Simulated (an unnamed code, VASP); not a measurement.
# Cross-check of GeP3 (GeP3 monolayer (from R-3m)) between VASP and the unnamed code

One calculation is typed for both programs; each brings its own data sets. How far apart do they land? Of the first pair: The structure shown is the start of the unnamed-code relaxation below; VASP solves that cell, so the two are compared at the walk's first step.

Main program and level: unnamed code; plane waves, with VASP 6.6.1 beside it; PBEsol.

## Step 1: Starting point

The cell holds 8 atoms: 2 Ge and 6 P. Cell: a = 7.050 Å, b = 7.050 Å, c = 26.356 Å, α = 90.0°, β = 90.0°, γ = 120.0°. Vacuum lies along c. The height across the vacuum is the one that the program set for its solve, not the one typed.

## Step 2: unnamed code: relaxation, PBEsol

The unnamed code runs on its default PAW (the set named soft_2) files.

The two programs are compared at the cell with which this relaxation starts, whose forces are those of its first step.

Input file input.yaml:

```yaml
crystal:
  lattice:
    - [7.05, 0.0, 0.0]
    - [-3.525, 6.105479, 0.0]
    - [0.0, 0.0, 25.277917]
  atoms:
    - { symbol: Ge, position: [1.0, 0.0, 0.4747227] }
    - { symbol: Ge, position: [0.3333333, 0.6666667, 0.5252773] }
    - { symbol: P, position: [0.3633333, 0.1816667, 0.5201695] }
    - { symbol: P, position: [0.8183333, 0.6366667, 0.5201695] }
    - { symbol: P, position: [0.8183333, 0.1816667, 0.5201695] }
    - { symbol: P, position: [0.97, 0.485, 0.4798305] }
    - { symbol: P, position: [0.515, 0.485, 0.4798305] }
    - { symbol: P, position: [0.515, 0.03, 0.4798305] }
  periodic: [true, true, false]
basis:
  ecutwfc: 420
  xc_grid: 2
hamiltonian:
  xc: pbesol
kpoints:
  mp_grid: { grid: [6, 6, 1] }
scf:
  occupations: { method: fermi_dirac, width: 0.02 }
  max_iter: 80
relax:
  f_tol: 0.005
  max_steps: 60
  cell: {}
output:
  forces: true
checkpoint:
  write: "../cell.run"
  compress: false
  write_wavefunctions: false
  write_every: 100000
```

The run is started by

```
$ dft run input.yaml --threads 4 --pin off --max-ram 9420MiB --backend cpu --events-out ev --progress --plain --runs-dir out
```

Numbers of over 12 decimals in the logs are rounded to 6 here.

Log:

```text
Warning: crystal.periodic: the lattice vector that does not repeat stood 0.000° off the slab's normal, 25.278 Å along it as the deck builds it. The run solves the slab on a vector along the normal, 26.356 Å long, with every atom where it was (on the deck's vector they left 24.00 Å outside them, and the widest stretch free of ions among them is 1.02 Å). A fractional position that the run reports is one of the run's ce [...]
crystal.periodic: the lattice vector that does not repeat stood 0.000° off the slab's normal, 25.278 Å along it as the deck builds it. The run solves the slab on a vector along the normal, 26.356 Å long, with every atom where it was (on the deck's vector they left 24.00 Å outside them, and the widest stretch free of ions among them is 1.02 Å). A fractional position that the run reports is one of the run's cell, which [...]
Engine: dft, aarch64-unknown-linux-gnu
Pseudopotentials: kind: paw
Pseudopotential: Ge, paw, valence charge 14, recommended cutoff 420 eV (normal), Ge.paw
Pseudopotential: P, paw, valence charge 5, recommended cutoff 420 eV (normal), P.paw
Functional definition: PBEsol
  exchange = pbesol_x
  correlation = pbesol_c
Crystal: 8 atoms, lattice volume = 1134.451 Å³
Basis set: ecut = 420 eV, 22211 PW (Γ), exchange–correlation on 96×96×360 points (8 copies of the dense FFT grid, shifted against one another)
Bands: 37, of which v1, the nominal top of the filled ones, is band 29 counted from 1 (28 counted from 0)
Symmetry: 12 space group operations
Space group: P-3m1 (ITA 164), of the structure as read, at distance tolerance 1.0e-4 Å
k-points: 7 of 36
Non-local potential: Ge, projectors of the file, l = 0: 2, l = 1: 2, l = 2: 3, l = 3: 1
Non-local potential: P, projectors of the file, l = 0: 2, l = 1: 2, l = 2: 2
PAW form: soft (Blöchl's): semilocal exchange-correlation on the pseudo side does not see the compensation charge
PAW frozen core: Ge, regenerated for the run's functional, and the local potential with it (the file was generated under x = pbe(κ = 0.804, μ = 0.219515), c = pbe(β = 0.066725))
PAW frozen core: P, regenerated for the run's functional, and the local potential with it (the file was generated under x = pbe(κ = 0.804, μ = 0.219515), c = pbe(β = 0.066725))
PAW one-centre angular grid: Ge, 590 points (default); XC on 64 Gauss nodes
[...]
SCF iter   1: F=—  HF=-12944.865793 eV  |F-HF|=—  |Δ(HF+E_count)|=         —  Δρ=2.15e-4  dr2=7.23e-4  ethr=1.36e-6  ⟨swp⟩=4.3  Hψ=1775  notcnv=0
preconditioner: auto → LDOS  [metal: Δε(μ)=0.025 eV  Ē_g=8.289 eV  σ=0.020 eV  W_gap=0.29  n_scr=80 (ndim 8)  ℏωp=6.9 eV  f_vac=0.785  D(μ)=14.58/eV (n_scr^D=66)  β→1.0]
SCF iter   2: F=—  HF=-12944.865524 eV  |F-HF|=—  |Δ(HF+E_count)|=   2.70e-4  Δρ=1.09e-4  dr2=1.85e-4  ethr=1.25e-6  ⟨swp⟩=2.6  Hψ=474  notcnv=0
SCF iter   3: F=—  HF=-12944.865574 eV  |F-HF|=—  |Δ(HF+E_count)|=   5.03e-5  Δρ=2.75e-5  dr2=2.82e-5  ethr=3.19e-7  ⟨swp⟩=3.4  Hψ=537  notcnv=0
SCF iter   4: F=—  HF=-12944.865574 eV  |F-HF|=—  |Δ(HF+E_count)|=   9.65e-8  Δρ=2.13e-5  dr2=1.42e-5  ethr=4.87e-8  ⟨swp⟩=2.3  Hψ=473  notcnv=0
SCF iter   5: F=—  HF=-12944.865573 eV  |F-HF|=—  |Δ(HF+E_count)|=   1.38e-6  Δρ=1.67e-5  dr2=8.40e-6  ethr=2.45e-8  ⟨swp⟩=2.0  Hψ=471  notcnv=0
SCF iter   6: F=—  HF=-12944.865572 eV  |F-HF|=—  |Δ(HF+E_count)|=   1.05e-6  Δρ=1.04e-5  dr2=3.85e-6  ethr=1.45e-8  ⟨swp⟩=2.0  Hψ=424  notcnv=0
SCF iter   7: F=—  HF=-12944.865571 eV  |F-HF|=—  |Δ(HF+E_count)|=   3.83e-7  Δρ=6.91e-6  dr2=1.15e-6  ethr=6.65e-9  ⟨swp⟩=3.4  Hψ=536  notcnv=0
SCF iter   8: F=—  HF=-12944.865571 eV  |F-HF|=—  |Δ(HF+E_count)|=   1.91e-7  Δρ=3.29e-6  dr2=3.83e-7  ethr=1.98e-9  ⟨swp⟩=2.9  Hψ=486  notcnv=0
SCF iter   9: F=-12944.865571 eV  HF=-12944.865571 eV  |F-HF|=6.47e-8  |Δ(HF+E_count)|=   1.71e-7  Δρ=1.15e-6  dr2=2.38e-8  ethr=4.71e-10  ⟨swp⟩=6.0  Hψ=1105  notcnv=0
SCF 7 converged in 9 iterations: F = -12944.865571 eV  dr2 = 2.38e-8
relax step   7: F+E_penalty+E_count = -12944.86557118 eV  Δ(F+E_penalty+E_count) = -2.614e-5 eV  max|allowed force component| = 4.071e-2 eV/Å  Δτ_max = 0.0072 Å  P = -0.068 N/m  Ω = 1085.504 Å³  energy of the carried Pulay correction = +1.312e-3 eV  fix = [c, alpha, beta]  reactions: c -0.000 N/m  (9 SCF iters, dr2 threshold 2.73e-7 eV, accepted)
[...]
relax step   8: F+E_penalty+E_count = -12944.86627538 eV  Δ(F+E_penalty+E_count) = -7.042e-4 eV  max|allowed force component| = 3.362e-3 eV/Å  Δτ_max = 0.0044 Å  P = -0.012 N/m  Ω = 1082.851 Å³  energy of the carried Pulay correction = +1.385e-3 eV  fix = [c, alpha, beta]  reactions: c -0.000 N/m  (8 SCF iters, dr2 threshold 1.04e-7 eV, accepted)
[...]
relax step   9: F+E_penalty+E_count = -12944.86520332 eV  Δ(F+E_penalty+E_count) = +1.072e-3 eV  max|allowed force component| = 3.207e-3 eV/Å  Δτ_max = 0.0000 Å  P = -0.016 N/m  Ω = 1082.851 Å³  fix = [c, alpha, beta]  reactions: c -0.000 N/m  stress off target by 1.64e-2 N/m on what of the cell is left free  SCF on the basis re-selected at this cell (its energy is not comparable with the rows above)  (9 SCF iters)
basis re-selected at this cell: Δ(F+E_penalty+E_count) = +1.072e-3 eV, ΔP = -0.004 N/m vs the last step (what re-selecting the basis moved, of the pressure what is left beyond the Pulay correction that the steps carried, after the strain that the cell walked since its last selection, with what the two solves' SCF thresholds leave and, on support functions, any second-order correction that the steps lacked; it is no m [...]
SCF converged after 9 iterations
Free energy (F): -12944.865203 eV
Harris-Foulkes:  -12944.865203 eV  (|F-HF|=3.44e-10)
Internal energy: -12944.848291 eV  (E = F + TS)
E sigma→0 (E₀):  -12944.856747 eV
Entropy (-TS):   -0.016912 eV (-2.114 meV/atom)
Fermi energy:    -4.970767 eV
--- Per-component energies (eV) ---
  E_band       = -997.581892
  E_kinetic    = 638.267941
  E_local      = -48111.110036  (includes V_loc(G=0)·N_el)
  E_nonlocal   = 1042.476434
  E_hartree    = 23292.758194
  E_xc         = -511.101365
  E_vxc        = -486.854065  (∫ρ·V_xc dr)
  E_paw        = -7279.433502  (= ΣΔE_a)
  E_vpaw       = -665.879055  (= ΣTr[D̂ρ^β])
  E_aug_tail   = 0.000637  (compensation charges beyond the density's cutoff)
  E_ewald      = 17981.180956
  E_core_change = 2.112449  (= ΣΔE_core)
  E_smearing   = -0.016912  (= −TS)
  E_closure    = 0.000000  (closes the sum)
  Σ components = -12944.865203   (vs F -12944.865203, Δ=0.00e0)
--- Forces (eV/Å), atoms counted from 1 ---
  atom   1  Ge    -0.00000000     0.00000000     0.00014805
  atom   2  Ge    -0.00000000    -0.00000000    -0.00014805
  atom   3  P      0.00123432     0.00071263    -0.00320692
  atom   4  P     -0.00000000    -0.00142527    -0.00320692
  atom   5  P     -0.00123432     0.00071263    -0.00320692
  atom   6  P     -0.00123432    -0.00071263     0.00320692
  atom   7  P      0.00123432    -0.00071263     0.00320692
  atom   8  P      0.00000000     0.00142527     0.00320692
  max |Σ_I F_I| component: 1.60e-17 eV/Å
--- 2D stress c σ (N/m, compression-positive) ---
       -0.016415       0.000000      -0.000000
        0.000000      -0.016415      -0.000000
       -0.000000      -0.000000      -0.000000
  P = ½ c Tr σ = -0.0164 N/m
--- Relaxed structure (8 steps of the walk, 7 accepted, 1 SCFs on fresh bases) ---
  F+E_penalty+E_count = -12944.86520332 eV   max|allowed force component| = 3.207e-3 eV/Å   (the final SCF, on the basis selected at the relaxed cell)
  cell:  # Å, volume = 1082.8515 Å³
    - [6.887804, 0, 0]
    - [-3.443902, 5.965013, 0]
    - [0, 0, 26.355830]
  atoms:
    - { symbol: Ge, position: [1.000000, -1.1168533303577499e-17, 0.465380] }
    - { symbol: Ge, position: [0.333333, 0.666667, 0.493722] }
    - { symbol: P, position: [0.359163, 0.179582, 0.503426] }
    - { symbol: P, position: [0.820418, 0.640837, 0.503426] }
    - { symbol: P, position: [0.820418, 0.179582, 0.503426] }
    - { symbol: P, position: [0.974170, 0.487085, 0.455675] }
    - { symbol: P, position: [0.512915, 0.487085, 0.455675] }
    - { symbol: P, position: [0.512915, 0.025830, 0.455675] }
```

The job ended after 47 s (4 threads of Arm Neoverse V2, shared host; peak memory 1.7 GiB).

## Step 3: VASP: single point, PBEsol, start cell, pair 1

The same cell, functional, mesh and smearing now go to VASP, with its own data sets.

Lines of VASP's logs that name or quote its potential files are left out.

Input file INCAR:

```
SYSTEM = GeP3
PREC = Accurate
ENCUT = 410
EDIFF = 1E-06
NELM = 120
ISMEAR = -1
SIGMA = 0.02
LREAL = .FALSE.
ALGO = Normal
GGA = PS
NBANDS = 37
LORBIT = 11
LWAVE = .FALSE.
LCHARG = .FALSE.
ISIF = 2
LDIPOL = .TRUE.
IDIPOL = 3
DIPOL = 0.5 0.5 0.48
LVHAR = .TRUE.
LASPH = .TRUE.
GGA_COMPAT = .FALSE.
NELMDL = -8
KPAR = 2
```

Input file POSCAR:

```
GeP3
1.0
    7.0500000000      0.0000000000      0.0000000000
   -3.5250000000      6.1054790000      0.0000000000
    0.0000000000      0.0000000000     26.3558300000
Ge P
2 6
Direct
    0.9999999453      0.9999999727      0.4553072698
    0.3333332787      0.6666666393      0.5037942649
    0.3633332757      0.1816666378      0.4988953488
    0.8183332802      0.6366666423      0.4988953488
    0.8183332802      0.1816666378      0.4988953488
    0.9699999483      0.4849999742      0.4602061859
    0.5149999438      0.4849999742      0.4602061859
    0.5149999438      0.0299999697      0.4602061859
```

Input file KPOINTS:

```
Automatic mesh
0
Gamma
6 6 1
0 0 0
```

The projector-augmented-wave data sets are Ge_d and P (PBE family, release 64).

The run is started by

```
$ mpirun -np 2 vasp_std
```

Log:

```text
[banner, memory and clock lines left out]
running    2 mpi-ranks, on    1 nodes
 distrk:  each k-point on    1 cores,    2 groups
 distr:  one band on    1 cores,    1 groups

 POSCAR found type information on POSCAR GeP
 POSCAR found :  2 types and       8 ions
|                                                                             |
|               ----> ADVICE to this user running VASP <----                  |
|                                                                             |
|     You enforced a specific xc type in the INCAR file but a different       |
|     [... a line on the potential file left out ...]
|     I HOPE YOU KNOW WHAT YOU ARE DOING!                                     |
|                                                                             |

 LDA part: xc-table for (Slater+PW92), standard interpolation
 POSCAR, INCAR and KPOINTS ok, starting setup
 FFT: planning ... GRIDC
 FFT: planning ... GRID_SOFT
 FFT: planning ... GRID
 WAVECAR not read
 entering main loop
       N       E                     dE             d eps       ncg     rms          rms(c)
DAV:   1     0.380712278855E+03    0.38071E+03   -0.20010E+04   630   0.103E+03
DAV:   2     0.151896279684E+02   -0.36552E+03   -0.35891E+03   776   0.222E+02
DAV:   3    -0.399312049163E+02   -0.55121E+02   -0.54867E+02   695   0.101E+02
DAV:   4    -0.420155876985E+02   -0.20844E+01   -0.20686E+01   652   0.258E+01
DAV:   5    -0.421149354784E+02   -0.99348E-01   -0.99225E-01   823   0.532E+00
DAV:   6    -0.421163500323E+02   -0.14146E-02   -0.14140E-02   740   0.570E-01
DAV:   7    -0.421164397782E+02   -0.89746E-04   -0.89741E-04   847   0.130E-01
DAV:   8    -0.421164412313E+02   -0.14531E-05   -0.14530E-05   732   0.167E-02    0.133E+01
DAV:   9    -0.414468490216E+02    0.66959E+00   -0.17618E+00   719   0.597E+00    0.758E+00
DAV:  10    -0.413080585797E+02    0.13879E+00   -0.69301E-01   610   0.337E+00    0.155E+00
DAV:  11    -0.413072608486E+02    0.79773E-03   -0.50234E-02   719   0.111E+00    0.435E-01
DAV:  12    -0.413045809864E+02    0.26799E-02   -0.71721E-03   645   0.386E-01    0.226E-01
DAV:  13    -0.413041577578E+02    0.42323E-03   -0.34390E-03   679   0.240E-01    0.897E-02
DAV:  14    -0.413040867665E+02    0.70991E-04   -0.75513E-04   631   0.115E-01    0.468E-02
[...]
DAV:  20    -0.413048401791E+02   -0.66001E-04   -0.16400E-06   476   0.494E-03    0.302E-03
DAV:  21    -0.413049363102E+02   -0.96131E-04   -0.57777E-06   424   0.538E-03    0.291E-03
DAV:  22    -0.413049625058E+02   -0.26196E-04   -0.67825E-07   447   0.246E-03    0.136E-03
DAV:  23    -0.413049935262E+02   -0.31020E-04   -0.13557E-06   408   0.211E-03    0.116E-03
DAV:  24    -0.413050029417E+02   -0.94155E-05   -0.37966E-07   461   0.120E-03    0.422E-04
DAV:  25    -0.413050076870E+02   -0.47453E-05   -0.14536E-07   426   0.821E-04    0.572E-04
DAV:  26    -0.413050088007E+02   -0.11137E-05   -0.17666E-08   339   0.509E-04    0.116E-04
DAV:  27    -0.413050093804E+02   -0.57966E-06   -0.18176E-08   339   0.392E-04
   1 F= -.41305009E+02 E0= -.41295971E+02  d E =-.180759E-01
```

(Part 1 of 2 ends here.)

[Lines on the potential files, build, host, timing and source positions are cut from VASP's logs without a mark.]

[Logs are printed without paths, hosts, clocks, repeated set-up lines and the standing remarks that a program may print on its own settings, such as how far it seeks lower states.]

[Hosts, paths, dates, database ids (printed as entryN), source tags and the programs' standing remarks are cut or masked in the printed files.]

[VASP runs that did not converge can be left out without a line of their own.]
